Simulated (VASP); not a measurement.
# Fe (Im-3m) in VASP: notebook, part 2 of 2

VASP 6.6.1. The steps go on from the part before.

## 3. Relaxation of cell and atoms, PBEsol+D3(BJ), collinear spin, antiferromagnetic start

This run uses another cell than the first one, of 11.70 Å³/atom, 1.183 times its volume.

Contents of INCAR:

```
SYSTEM = Fe
ALGO     = Fast           ! electronic algorithm
EDIFF    = 1E-7           ! SCF threshold, eV
EDIFFG   = -0.005         ! ionic threshold
ENCUT    = 600            ! plane-wave cutoff, eV
GGA      = PS             ! functional
IBRION   = 2              ! ionic algorithm
ISIF     = 3              ! what is computed and relaxed
ISMEAR   = 0              ! smearing method
ISPIN    = 2              ! spin polarisation
IVDW     = 12             ! dispersion correction
LASPH    = .True.         ! aspherical terms in the spheres
LCHARG   = .False.        ! write CHGCAR
LMAXMIX  = 4              ! l up to which the mixer works
LORBIT   = 11             ! projections on sites
LREAL    = .False.        ! projectors in reciprocal space
LWAVE    = .False.        ! write WAVECAR
MAGMOM   = 4 -4           ! initial moments
NELM     = 150            ! most SCF steps
NSW      = 80             ! ionic steps
PREC     = Accurate       ! precision mode
SIGMA    = 0.1            ! smearing width, eV
```

Contents of KPOINTS:

```
k-points
0
Gamma
  14 14 14
  0 0 0
```

Contents of POSCAR:

```
Fe
1.0
    0.0000000000      2.8604800000      0.0000000000
    2.8604800000      0.0000000000      0.0000000000
    2.8604800000      2.8604800000     -2.8604800000
Fe
2
Direct
    0.0000000000      0.0000000000      0.0000000000
    0.0000000000      0.0000000000      0.5000000000
```

Potentials or basis: VASP PAW PBE potentials, release 64 (Fe).

Launch:

```sh
cat potpaw_PBE.64/Fe/POTCAR > POTCAR
mpirun -np 1 vasp_std > vasp.out
```

OUTCAR:

```text
SYSTEM = Fe
   EDIFF = 1E-7
   EDIFFG = -0.005
   ENCUT = 600
   GGA = PS
   IBRION = 2
   ISIF = 3
   ISMEAR = 0
   ISPIN = 2
   IVDW = 12
   LASPH = .True.
   LORBIT = 11
   LREAL = .False.
   NELM = 150
   NSW = 80
   PREC = Accurate
 IVDW          = 12

 ion  position               nearest neighbor table
   1  0.000  0.000  0.000-   2 2.48   2 2.48   2 2.48   2 2.48   2 2.48   2 2.48   2 2.48   2 2.48

   2  0.000  0.000  0.500-   1 2.48   1 2.48   1 2.48   1 2.48   1 2.48   1 2.48   1 2.48   1 2.48

  LATTYP: Found a simple cubic cell.
 ALAT       =     2.8604800000

  Lattice vectors:

 A1 = (   0.0000000000,   2.8604800000,   0.0000000000)
 A2 = (   2.8604800000,   0.0000000000,   0.0000000000)
 A3 = (   0.0000000000,   0.0000000000,  -2.8604800000)

Analysis of symmetry for initial positions (statically):
=====================================================================
 Subroutine PRICEL returns following result:

  LATTYP: Found a body centered cubic cell.
 ALAT       =     2.8604800000
[... 12 lines left out ...]
 Subroutine GETGRP returns: Found 48 space group operations
 (whereof 48 operations were pure point group operations)
 out of a pool of 48 trial point group operations.

The static configuration has the point symmetry O_h .

Analysis of symmetry for dynamics (positions and initial velocities):
=====================================================================
 Subroutine PRICEL returns following result:

  LATTYP: Found a body centered cubic cell.
 ALAT       =     2.8604800000
[... 12 lines left out ...]
 Subroutine GETGRP returns: Found 48 space group operations
 (whereof 48 operations were pure point group operations)
 out of a pool of 48 trial point group operations.

The dynamic configuration has the point symmetry O_h .

Analysis of structural, dynamic, and magnetic symmetry:
=====================================================================
 Subroutine PRICEL returns following result:

  LATTYP: Found a body centered cubic cell.
 ALAT       =     2.8604800000
[... 12 lines left out ...]
 Subroutine GETGRP returns: Found 48 space group operations
 (whereof 48 operations were pure point group operations)
 out of a pool of 48 trial point group operations.

The overall configuration has the point symmetry O_h .

 Subroutine INISYM returns: Found 48 space group operations
 (whereof 48 operations are pure point group operations),
 and found     2 'primitive' translations

----------------------------------------------------------------------------------------
[... 136 lines left out ...]

 Free energy of the ion-electron system (eV)
  ---------------------------------------------------
  ext. energy  EPLUGINS =         0.00000000
  ---------------------------------------------------
  free energy    TOTEN  =       -16.86553538 eV

  energy without entropy =      -16.83796837  energy(sigma->0) =      -16.85175188

------------------------ aborting loop because EDIFF is reached ----------------------------------------

 Edisp (eV)   -0.64425

 E8    (eV) :    -0.4318
[... 243 lines left out ...]
 number of electron      16.0000001 magnetization       0.0000000

 number of electron      16.0000001 magnetization      -0.0000000

 Free energy of the ion-electron system (eV)
  ---------------------------------------------------
  ext. energy  EPLUGINS =         0.00000000
  ---------------------------------------------------
  free energy    TOTEN  =       -17.04913879 eV

  energy without entropy =      -17.01984862  energy(sigma->0) =      -17.03449371

 E-fermi :   7.2619     XC(G=0): -14.1312

 val. band max:        7.2536915561   @ k =   0.2857   0.0000   0.0000
 cond. band min:       7.2627231931   @ k =   0.1429   0.0000   0.0714
 fundamental gap:      0.0090316370
 Fermi energy:         7.2618969417

 spin component 1

 k-point     1 :       0.0000    0.0000    0.0000
  band No.  band energies     occupation
      1      -2.0340      1.00000
      2       2.1415      1.00000
      3       2.1415      1.00000
      4       5.3103      1.00000
      5       5.3103      1.00000
      6       5.3103      1.00000
      7       7.1941      0.83129
      8       7.1941      0.83129
      9       8.4108      0.00000
     10       8.4108      0.00000
     11       8.4108      0.00000
     12      18.2770      0.00000
[... 333 lines left out ...]
      1       3.1453      1.00000
      2       3.3800      1.00000
      3       3.8978      1.00000
      4       4.0360      1.00000
      5       4.1636      1.00000
      6       4.4726      1.00000
      7       7.3059      0.26685
      8       7.3176      0.21557
      9       7.4083      0.01923
     10       7.5604      0.00001
     11      10.4240      0.00000
     12      14.1277      0.00000

 [... further k-points ...]

 spin component 2

 k-point     1 :       0.0000    0.0000    0.0000
  band No.  band energies     occupation
      1      -2.0340      1.00000
      2       2.1415      1.00000
      3       2.1415      1.00000
      4       5.3103      1.00000
      5       5.3103      1.00000
      6       5.3103      1.00000
      7       7.1941      0.83129
      8       7.1941      0.83129
      9       8.4108      0.00000
     10       8.4108      0.00000
     11       8.4108      0.00000
     12      18.2770      0.00000
[... 378 lines left out ...]
  FREE ENERGIE OF THE ION-ELECTRON SYSTEM (eV)
  ---------------------------------------------------
  free  energy   TOTEN  =       -17.8132049246 eV

  energy  without entropy=      -17.7839147552  energy(sigma->0) =      -17.79855984

 reached required accuracy - stopping structural energy minimisation

 total charge

# of ion       s       p       d       tot
------------------------------------------
    1        0.546   0.666   6.383   7.596
    2        0.546   0.666   6.383   7.596
--------------------------------------------------
tot          1.092   1.333  12.766  15.191

 magnetization (x)

# of ion       s       p       d       tot
------------------------------------------
    1       -0.000   0.000   0.000   0.000
    2        0.000  -0.000  -0.000  -0.000
--------------------------------------------------
tot          0.000   0.000   0.000   0.000
```

OSZICAR:

```text
N       E                     dE             d eps       ncg     rms          rms(c)
DAV:   1     0.930168489914E+02    0.93017E+02   -0.82635E+03  5800   0.191E+03
DAV:   2    -0.157693619612E+02   -0.10879E+03   -0.10210E+03  5848   0.314E+02
[... 93 lines left out ...]
RMM:   3    -0.170491462305E+02    0.51700E-04   -0.63385E-04  5760   0.497E-01    0.354E-02
RMM:   4    -0.170491417937E+02    0.44368E-05   -0.20479E-04  5760   0.116E-01    0.159E-02
RMM:   5    -0.170491391722E+02    0.26215E-05   -0.40073E-05  5760   0.124E-01    0.778E-03
RMM:   6    -0.170491391495E+02    0.22643E-07   -0.20265E-06  5139   0.135E-02    0.499E-03
RMM:   7    -0.170491388351E+02    0.31442E-06   -0.13529E-06  5806   0.197E-02    0.998E-04
RMM:   8    -0.170491387941E+02    0.41030E-07   -0.11959E-07  2974   0.483E-03
   7 F= -.17813205E+02 E0= -.17798560E+02  d E =-.699582E-04  mag=     0.0000
```

It took 3.6 min on 1 thread of Intel Xeon 6975P-C (Granite Rapids), shared host; peak memory 0.25 GiB.

Results:

| Quantity | Value |
| --- | --- |
| Free energy | -17.8132 eV |
| Relaxed volume | 9.88 Å³/atom |
| Relaxed cell | a = 2.703 Å, b = 2.703 Å, c = 4.682 Å, α = 54.74°, β = 54.74°, γ = 90.00° |
| Space group after relaxing (to 0.05 Å) | Im-3m (No. 229) |
| Energy gained by relaxing | 151.7 meV/atom |
| Ionic steps | 7 |
| Pressure after relaxing | 0.0 GPa |
| Band gap on the k mesh | zero (filled and empty bands overlap) |
| Net moment | 0.00 μB per cell |
| Valence electrons inside the program's atomic spheres | Fe 7.60 |
| Dispersion energy per atom | -0.382 eV |

Step by step:
| step | energy change (eV) | largest force (eV/Å) | pressure (GPa) | volume (Å³) |
| --- | --- | --- | --- | --- |
| 1 | 0.0000 | 0.0000 | -23.20 | 23.41 |
| 2 | -0.1468 | 0.0000 | 33.36 | 18.12 |
| 3 | -0.3008 | 0.0000 | -3.50 | 19.98 |
| 4 | -0.3034 | 0.0000 | -0.46 | 19.78 |
| 5 | -0.3034 | 0.0000 | 0.60 | 19.72 |
| 6 | -0.3032 | 0.0000 | -0.98 | 19.82 |
| 7 | -0.3034 | 0.0000 | 0.01 | 19.75 |

Final structure:
```cif
data_structure
_symmetry_space_group_name_H-M 'P 1'
_symmetry_Int_Tables_number 1
_cell_length_a 2.7032
_cell_length_b 2.7032
_cell_length_c 4.6821
_cell_angle_alpha 54.736
_cell_angle_beta 54.736
_cell_angle_gamma 90.000
_cell_volume 19.75
loop_
_atom_site_label
_atom_site_type_symbol
_atom_site_fract_x
_atom_site_fract_y
_atom_site_fract_z
_atom_site_occupancy
Fe1 Fe 0.00000 0.00000 0.00000 1
Fe2 Fe 0.00000 0.00000 0.50000 1
```

Levels at points of the mesh, in eV from the Fermi level:
Spin up:
```
           k point  band 6  band 7  band 8  band 9  band 10  band 11
(0.00, 0.00, 0.00)   -1.95   -0.07   -0.07    1.15     1.15     1.15
(0.50, 0.00, 0.00)   -0.07    0.21    0.21    0.48     0.48     1.50
(0.00, 0.00, 0.50)   -1.44   -1.44   -1.44   -0.45    -0.45     1.34
(0.50, 0.50, 0.50)   -3.28    0.27    0.27    0.27     0.27     9.95
```
Spin down:
| k point | band 5 | band 6 | band 7 | band 8 | band 9 | band 10 | band 11 | band 12 |
| --- | --- | --- | --- | --- | --- | --- | --- | --- |
| (0.00, 0.00, 0.00) | -1.95 | -1.95 | -0.07 | -0.07 | 1.15 | 1.15 | 1.15 | 11.02 |
| (0.50, 0.00, 0.00) | -0.07 | -0.07 | 0.21 | 0.21 | 0.48 | 0.48 | 1.50 | 1.50 |
| (0.00, 0.00, 0.50) | -1.44 | -1.44 | -1.44 | -1.44 | -0.45 | -0.45 | 1.34 | 1.34 |
| (0.50, 0.50, 0.50) | -3.28 | -3.28 | 0.27 | 0.27 | 0.27 | 0.27 | 9.95 | 9.95 |

Caveat: the starting moments collapsed, and a magnetic state may lie lower; the volume moved by over 15 % at a fixed basis, so the end points are rough; the PAW data sets were made with another functional, which shifts forces and pressure a little; the volume moved by -16 % from the deposited cell, more than functionals usually miss; pairwise dispersion overbinds metals, which lowers pressure and volume.
